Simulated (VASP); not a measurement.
# TiNi: energy above the lowest point against volume scale, fitted and tested on a withheld row

System: TiNi, 1 Ti and 1 Ni in the cell, space group Pm-3m. From the study “TiNi with PBEsol: from relaxation to properties”.

Method: PBEsol, zero-moment start; plane waves and PAW (Ti_sv, Ni) (VASP 6.6.1). Settings shared by all rows: PAW datasets (Ti_sv, Ni), PAW release PBE 64, 7×7×7 k-mesh, ENCUT 400 eV, ISMEAR 1, SIGMA 0.2 eV. At PBEsol the magnetic starts gave no state below the non-magnetic one; other levels were not tested for magnetism. The k-sampling is coarse for a metal, so the Fermi level, pressures and the shape of the cell carry errors. Modes at Γ alone can't show that the crystal is stable at other wave vectors. No search among competing phases was made, and a listed structure need not be the one stable at ambient conditions. All values are for a static lattice at zero temperature.

Computed values, one withheld:

```
volume scale  energy above the lowest point (meV/atom)
        0.94                                     33.34
        0.96                                         ?
        0.98                                      4.43
           1                                      0.00
        1.02                                      1.47
        1.04                                      7.87
        1.06                                     19.33
```

Choose a law, fit it, and give the withheld energy above the lowest point (volume scale = 0.96).

**Law.** Energy against volume follows the Birch–Murnaghan form, which is a polynomial in the Eulerian strain: third order, a cubic in t = (V/1)^(−2/3) − 1. In symbols, E = c0 + c1 t + c2 t² + c3 t³, with energy above the lowest point in meV/atom.

**Fit.** Least squares on 6 rows gives c0 = 0.010829, c1 = 107.991, c2 = 16170.4 and c3 = 1324.23.

```
volume scale          t  computed     fit  computed − fit
        0.94   0.042113     33.34  33.336           0.004
        0.98    0.01356      4.43   4.452          -0.022
           1          0      0.00   0.011          -0.011
        1.02  -0.013115      1.47   1.373           0.097
        1.04  -0.025808      7.87   7.972          -0.102
        1.06  -0.038101     19.33  19.297           0.033
```

The slope vanishes at t = -0.003341, so the minimum lies at V = 1 × (1 + t)^(−3/2) = 1.005.

**Prediction.** At volume scale = 0.96, t = 0.027588, so the law predicts 15.326 meV/atom. The computed value is 15.31 meV/atom, 0.016 below the prediction. The row lies between fitted rows, so this is an interpolation. The miss is smaller than the rms residual of the fit, 0.060.

Measured cost of this study's runs, whether or not they are used above (VASP, SCF, PBEsol, spin-polarised, TiNi, 2 atoms, k-mesh 7×7×7, cutoff 400 eV): 4 runs, 2.6 to 2.8 s each, on 4 MPI ranks of AMD EPYC 9R45 (Zen 5), shared host.

[Lines on the potential files, build, host, timing and source positions are cut from VASP's logs without a mark.]

[Logs are printed without paths, hosts, clocks, repeated set-up lines and the standing remarks that a program may print on its own settings, such as how far it seeks lower states.]

[Hosts, paths, dates, database ids (printed as entryN), source tags and the programs' standing remarks are cut or masked in the printed files.]

[A measured line is paired with the nearest computed mode of its activity, which favours agreement.]

[In band tables of VASP the shares of atoms and orbitals are scaled to a sum of 1 inside the atoms' spheres.]
